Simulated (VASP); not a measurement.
# Hf6SnO16 (a cell with a defect) in VASP: further runs

Hf6SnO16 (a cell with a defect) is run at these levels: PBE, PBE0; tasks: single point.

Program: VASP 6.6.1. These are calculated values, not measurements. Logs are shortened: lines on timing, memory, paths and dates and some standing lists are left out, and cuts for length are marked.

### Step 1. The cell of the first run

The cell holds a defect, 23 atoms: a = 7.471 Å, b = 6.784 Å, c = 7.336 Å, α = 63.75°, β = 65.72°, γ = 61.72°.

### Step 2. Single point, PBE

INCAR

```
ALGO = Normal
EDIFF = 1E-6
ENCUT = 520
GGA = PE
GGA_COMPAT = False
ISIF = 2
ISMEAR = -1
LASPH = True
LCHARG = False
LREAL = False
LWAVE = False
NBANDS = 102
NELECT = 174.0
NELM = 120
PREC = Accurate
SIGMA = 0.01
```

KPOINTS

```
k-points
0
Gamma
  1 1 1
```

POSCAR

```
Hf6SnO16
1.0
   -0.8929106200      5.2124939800      5.2775973300
    4.2687115500      0.0000000000      5.2725637200
    5.1616221700      5.2124939800     -0.0050336100
Hf Sn O
6 1 16
Direct
    0.4494944598      0.2590608931      0.0194348108
    0.9289403118      0.7685962930      0.5021920844
    0.0261722820      0.7716416229      0.9300266161
    0.0630091835      0.2368491254      0.4816034359
    0.5587938597      0.7265564417      0.9764597119
    0.9901363458      0.2263191080      0.0456636035
    0.5063538333      0.2928111164      0.4668434537
    0.0846159106      0.8749680964      0.6096509823
    0.6765950660      0.3325651765      0.0451759354
    0.1008185493      0.4126963409      0.1343888207
    0.6124496371      0.9305206777      0.6480707635
    0.3394029908      0.6513215611      0.9459912995
    0.8583819629      0.1689591324      0.3717307287
    0.3932380239      0.1329917924      0.3507710847
    0.9005932426      0.5825500409      0.8641320569
    0.2988587320      0.0156774082      0.0691710455
    0.8239747377      0.5122576805      0.5483414755
    0.0760087087      0.1106342349      0.7963293731
    0.5531418870      0.5964120722      0.2782892891
    0.1913592463      0.4759757214      0.4736893874
    0.7045310057      0.9639580690      0.9615954270
    0.4269950296      0.3732422274      0.7269642888
    0.9499392292      0.8732586083      0.1937766241
```

Potentials or basis: VASP PAW PBE potentials, release 64 (Hf_pv, Sn_d, O).

Run with:

```sh
$ cat potpaw_PBE.64/Hf_pv/POTCAR potpaw_PBE.64/Sn_d/POTCAR potpaw_PBE.64/O/POTCAR > POTCAR
$ mpirun -np 1 vasp_gam > vasp.out
```

OUTCAR:

```text
EDIFF = 1E-6
   ENCUT = 520
   GGA = PE
   ISIF = 2
   ISMEAR = -1
   LASPH = True
   LREAL = False
   NELECT = 174.0
   NELM = 120
   PREC = Accurate

 ion  position               nearest neighbor table
   1  0.449  0.259  0.019-  22 1.98  21 2.07   9 2.08  14 2.12  10 2.23  16 2.24  12 2.25   4 3.43
                             3 3.43   5 3.44   6 3.47   5 3.49   7 3.59   7 3.81
   2  0.929  0.769  0.502-  23 2.01  20 2.04  17 2.08  11 2.11   8 2.13  13 2.31  15 2.35   4 3.31
                             5 3.43   7 3.45   6 3.46   3 3.51   4 3.69
   3  0.026  0.772  0.930-   8 2.05  21 2.09  23 2.11  12 2.12  10 2.16  15 2.20  18 2.21   6 3.41
                             4 3.43   1 3.43   2 3.51   5 3.51   6 3.53
   4  0.063  0.237  0.482-  17 1.96  18 2.10  14 2.12   8 2.16  20 2.21  10 2.24  13 2.28   2 3.31
                             3 3.43   1 3.43   7 3.46   6 3.49   2 3.69
   5  0.559  0.727  0.976-  19 1.98  12 2.05  16 2.14  11 2.16  15 2.18   9 2.26  21 2.28   6 3.41
                             2 3.43   1 3.44   1 3.49   7 3.51   3 3.51
   6  0.990  0.226  0.046-  18 2.05  16 2.09   9 2.10  15 2.10  13 2.11  10 2.21  23 2.26   5 3.41
                             3 3.41   2 3.46   1 3.47   4 3.49   3 3.53   7 3.65
   7  0.506  0.293  0.467-  22 1.99  19 2.01  20 2.07  11 2.14  14 2.21  13 2.24   9 2.76   2 3.45
                             4 3.46   5 3.51   1 3.59   6 3.65   1 3.81
   8  0.085  0.875  0.610-   3 2.05   2 2.13   4 2.16
   9  0.677  0.333  0.045-   1 2.08   6 2.10   5 2.26   7 2.76
  10  0.101  0.413  0.134-   3 2.16   6 2.21   1 2.23   4 2.24
  11  0.612  0.931  0.648-   2 2.11   7 2.14   5 2.16
  12  0.339  0.651  0.946-   5 2.05   3 2.12   1 2.25
  13  0.858  0.169  0.372-   6 2.11   7 2.24   4 2.28   2 2.31
  14  0.393  0.133  0.351-   1 2.12   4 2.12   7 2.21
  15  0.901  0.583  0.864-   6 2.10   5 2.18   3 2.20   2 2.35
  16  0.299  0.016  0.069-   6 2.09   5 2.14   1 2.24
  17  0.824  0.512  0.548-   4 1.96   2 2.08
  18  0.076  0.111  0.796-   6 2.05   4 2.10   3 2.21
  19  0.553  0.596  0.278-   5 1.98   7 2.01
  20  0.191  0.476  0.474-   2 2.04   7 2.07   4 2.21
  21  0.705  0.964  0.962-   1 2.07   3 2.09   5 2.28
  22  0.427  0.373  0.727-   1 1.98   7 1.99
  23  0.950  0.873  0.194-   2 2.01   3 2.11   6 2.26

  LATTYP: Found a base centered monoclinic cell.
 ALAT       =    10.3232492488
 B/A-ratio  =     1.0098552993
 C/A-ratio  =     0.6571515129
 COS(beta)  =    -0.6284796796

  Lattice vectors:

 A1 = (  -5.1616221700,   5.2124939800,   0.0050336100)
 A2 = (  -5.1616221700,  -5.2124939800,   0.0050336100)
 A3 = (   4.2687115500,   0.0000000000,   5.2725637200)

Analysis of symmetry for initial positions (statically):
=====================================================================
 Subroutine PRICEL returns:
 Original cell was already a primitive cell.

 Routine SETGRP: Setting up the symmetry group for a
 base centered monoclinic supercell.

 Subroutine GETGRP returns: Found  1 space group operations
 (whereof  1 operations were pure point group operations)
 out of a pool of  4 trial point group operations.

The static configuration has the point symmetry C_1 .

Analysis of symmetry for dynamics (positions and initial velocities):
=====================================================================
 Subroutine PRICEL returns:
 Original cell was already a primitive cell.

 Routine SETGRP: Setting up the symmetry group for a
 base centered monoclinic supercell.

 Subroutine GETGRP returns: Found  1 space group operations
 (whereof  1 operations were pure point group operations)
 out of a pool of  4 trial point group operations.

The dynamic configuration has the point symmetry C_1 .

 Subroutine INISYM returns: Found  1 space group operations
 (whereof  1 operations are pure point group operations),
 and found     1 'primitive' translations

----------------------------------------------------------------------------------------

                                     Primitive cell

  volume of cell :     283.9399

  direct lattice vectors                    reciprocal lattice vectors
    -0.892910620  5.212493980  5.277597330    -0.096792351  0.095923372  0.078363895
     4.268711550  0.000000000  5.272563720     0.096977163 -0.095923372  0.111147536
     5.161622170  5.212493980 -0.005033610     0.096792351  0.095923372 -0.078363895

  length of vectors
     7.471306207  6.783938862  7.335697803     0.157197177  0.175953511  0.157197177

  position of ions in fractional coordinates (direct lattice)
     0.449494460  0.259060893  0.019434811
     0.928940312  0.768596293  0.502192084
     0.026172282  0.771641623  0.930026616
     0.063009184  0.236849125  0.481603436
     0.558793860  0.726556442  0.976459712
     0.990136346  0.226319108  0.045663604
[... 15 lines left out ...]
     0.426995030  0.373242227  0.726964289
     0.949939229  0.873258608  0.193776624

  ion indices of the primitive-cell ions
   primitive index   ion index
                 1           1
                 2           2
                 3           3
                 4           4
                 5           5
                 6           6
[... 15 lines left out ...]
                22          22
                23          23

----------------------------------------------------------------------------------------

 KPOINTS: k-points

Automatic generation of k-mesh.
 Grid dimensions read from file:
 generate k-points for:    1    1    1

 Generating k-lattice:

  Cartesian coordinates                     Fractional coordinates (reciprocal lattice)
    -0.096792351  0.095923372  0.078363895     1.000000000  0.000000000  0.000000000
     0.096977163 -0.095923372  0.111147536     0.000000000  1.000000000 -0.000000000
     0.096792351  0.095923372 -0.078363895     0.000000000 -0.000000000  1.000000000

  Length of vectors
     0.157197177  0.175953511  0.157197177

  Shift w.r.t. Gamma in fractional coordinates (k-lattice)
     0.000000000  0.000000000  0.000000000

 Subroutine IBZKPT returns following result:
 ===========================================

 Found      1 irreducible k-points:

 Following reciprocal coordinates:
            Coordinates               Weight
  0.000000  0.000000  0.000000      1.000000
   k-points           NKPTS =      1   k-points in BZ     NKDIM =      1   number of bands    NBANDS=    102
   number of dos      NEDOS =    301   number of ions     NIONS =     23
   total plane-waves  NPLWV = 156800
   dimension x,y,z NGX =    56 NGY =   50 NGZ =   56
   dimension x,y,z NGXF=   112 NGYF=  100 NGZF=  112
   ions per type =               6   1  16
   NGX,Y,Z   is equivalent  to a cutoff of  12.46, 12.25, 12.69 a.u.
   NGXF,Y,Z  is equivalent  to a cutoff of  24.92, 24.51, 25.38 a.u.
 SYSTEM =  unknown system
   PREC   = accura    normal or accurate (medium, high low for compatibility)
   ISTART =      0    job   : 0-new  1-cont  2-samecut
   ICHARG =      2    charge: 1-file 2-atom 10-const
   ISPIN  =      1    spin polarized calculation?
   LNONCOLLINEAR =      F non collinear calculations
   LSORBIT =      F    spin-orbit coupling
   LASPH  =      T    aspherical Exc in radial PAW
   ENCUT  =  520.0 eV  38.22 Ry    6.18 a.u.  13.89 12.61 13.64*2*pi/ulx,y,z
   NELM   =    120;   NELMIN=  2; NELMDL= -5     # of ELM steps
   EDIFF  = 0.1E-05   stopping-criterion for ELM
   LREAL  =      F    real-space projection
   EDIFFG = 0.1E-04   stopping-criterion for IOM
   NSW    =      0    number of steps for IOM
   IBRION =     -1    ionic relax: 0-MD 1-quasi-New 2-CG
   NFREE  =      0    steps in history (QN), initial steepest desc. (CG)
   ISIF   =      2    stress and relaxation
   ISYM   =      2    0-nonsym 1-usesym 2-fastsym
   POTIM  = 0.5000    time-step for ionic-motion
   TEBEG  =    0.0;   TEEND  =   0.0 temperature during run
   PSTRESS=    0.0 pullay stress
   NELECT =     174.0000    total number of electrons
   NUPDOWN=      -1.0000    fix difference up-down
   EMIN   =  10.00;   EMAX   =-10.00  energy-range for DOS
   EFERMI =   0.00;   METHOD = LEGACY
   ISMEAR =    -1;   SIGMA  =   0.01  broadening in eV -4-tet -1-fermi 0-gaus
   EFERMI_NEDOS =   21; number of points for ismear=-14 and -15
   IALGO  =     38    algorithm
   IMIX   =      4    mixing-type and parameters
     AMIX     =   0.40;   BMIX     =  1.00
     AMIX_MAG =   1.60;   BMIX_MAG =  1.00
  volume/ion in A,a.u.               =      12.35        83.31
  Fermi-wavevector in a.u.,A,eV,Ry     =   1.390537  2.627733 26.308121  1.933592
  Thomas-Fermi vector in A             =   2.514462
   LORBIT       =      0    0 simple, 1 ext, 2 COOP (PROOUT), +10 PAW based schemes
   GGA     = PE    functional components
   LHFCALC =     F    Hartree Fock is set to
   AEXX    =    0.0000 exact exchange contribution
   IVDW    =     0    specifies the selected vdW correction
   LEPSILON=     F    determine dielectric tensor
   LRPA    =     F    only Hartree local field effects (RPA)
 non-spin polarized calculation
  energy-cutoff  :      520.00
  volume of cell :      283.94
 maximum number of plane-waves:      3825
 NGX is ok and might be reduce to    54
   NGX = 27   NGY = 25   NGZ = 27

 number of electron     173.9999999 magnetization

 Free energy of the ion-electron system (eV)
  ---------------------------------------------------
  ext. energy  EPLUGINS =         0.00000000
  ---------------------------------------------------
  free energy    TOTEN  =      -194.67693377 eV

  energy without entropy =     -194.67693377  energy(sigma->0) =     -194.67693377

 E-fermi :   3.0897     XC(G=0): -11.0137

 val. band max:        2.7884759482   @ k =   0.0000   0.0000   0.0000
 cond. band min:       6.1330737401   @ k =   0.0000   0.0000   0.0000
 fundamental gap:      3.3445977919
 Fermi energy:         3.0896929909

 k-point     1 :       0.0000    0.0000    0.0000
  band No.  band energies     occupation
      1     -27.2271      2.00000
      2     -27.1412      2.00000
      3     -27.0780      2.00000
      4     -27.0619      2.00000
      5     -27.0322      2.00000
      6     -26.8953      2.00000
[... 91 lines left out ...]
     98       8.5929      0.00000
     99       8.7895      0.00000
 [bands above 99 left out]

------------------------ aborting loop because EDIFF is reached ----------------------------------------

  FORCE on cell =-STRESS in cart. coord.  units (eV):
  Direction    XX          YY          ZZ          XY          YZ          ZX
  --------------------------------------------------------------------------------------
  -------------------------------------------------------------------------------------
  Total       34.1543237     35.7531478     30.0987199      0.9275294     -2.2709517     -1.9256519
  in kB      192.7213857    201.7430136    169.8369744      5.2337373    -12.8142181    -10.8658074
  external PRESSURE =     188.1004579 kB  Pullay stress =       0.0000000 kB

 VOLUME and BASIS-vectors are now :
 -----------------------------------------------------------------------------
  energy-cutoff  :      520.00
  volume of cell :      283.94
      direct lattice vectors                 reciprocal lattice vectors
    -0.892910620  5.212493980  5.277597330    -0.096792351  0.095923372  0.078363895
     4.268711550  0.000000000  5.272563720     0.096977163 -0.095923372  0.111147536
     5.161622170  5.212493980 -0.005033610     0.096792351  0.095923372 -0.078363895

 POSITION                                       TOTAL-FORCE (eV/Angst)
 -----------------------------------------------------------------------------------
      0.80481      2.44429      3.73807        -0.021072     -0.022557     -0.020205
      5.04358      7.45977      8.95252        -0.048052      0.029393     -0.059838
      8.07099      4.98418      4.20198         0.021399     -0.023094      0.045168
      3.44063      2.83879      1.57892         0.070698      0.035593      0.070097
      7.64262      8.00250      6.77499         0.019766      0.038818      0.021188
      0.31769      5.39910      6.41859        -0.015632     -0.024516     -0.064290
[... 15 lines left out ...]
      4.96431      6.01501      4.21779         0.157159      0.187682     -0.049330
      3.87968      5.96161      9.61673        -0.009325      0.023277      0.032098
 -----------------------------------------------------------------------------------
    total drift:                                0.000451     -0.000323      0.000549

  FREE ENERGIE OF THE ION-ELECTRON SYSTEM (eV)
  ---------------------------------------------------
  free  energy   TOTEN  =      -194.6769337659 eV

  energy  without entropy=     -194.6769337659  energy(sigma->0) =     -194.67693377
```

Run time: 99 s. Hardware: 1 thread of Intel Xeon 8481C, shared host; peak memory 0.38 GiB.

Results:

```
Free energy   : -194.6769 eV
Largest force : 0.250 eV/Å
```

Forces on the atoms (eV/Å):
```
Hf  -0.021 -0.023 -0.020
Hf  -0.048  0.029 -0.060
Hf   0.021 -0.023  0.045
Hf   0.071  0.036  0.070
Hf   0.020  0.039  0.021
Hf  -0.016 -0.025 -0.064
Sn  -0.038  0.010 -0.017
O    0.094 -0.024 -0.050
O   -0.006 -0.016  0.028
O   -0.043 -0.001  0.004
O   -0.058  0.152 -0.052
O    0.013  0.025 -0.017
O   -0.130  0.058  0.076
O   -0.025 -0.155 -0.024
O    0.062  0.019 -0.021
O   -0.009 -0.044  0.053
O   -0.071  0.078  0.089
O    0.037 -0.028 -0.043
O   -0.089 -0.159  0.117
O    0.088 -0.164 -0.098
O    0.002  0.005 -0.019
O    0.157  0.188 -0.049
O   -0.009  0.023  0.032
```

Levels at points of the mesh, in eV from the Fermi level:
```csv
k point,band 85,band 86,band 87,band 88,band 89,band 90
"(0.00, 0.00, 0.00)",-0.62,-0.39,-0.30,3.04,4.20,4.33
```

Caveat: the k points lie up to 1.11 Å⁻¹ apart, too coarse for converged energies, forces and pressures; the cell carries a net charge on a neutralising background, which shifts energy and pressure; the cell is charged against a uniform background, so pressure and absolute levels hang on convention; spin-orbit coupling is left out, which moves the levels of the heavy elements.

[end of part 1 of 3]
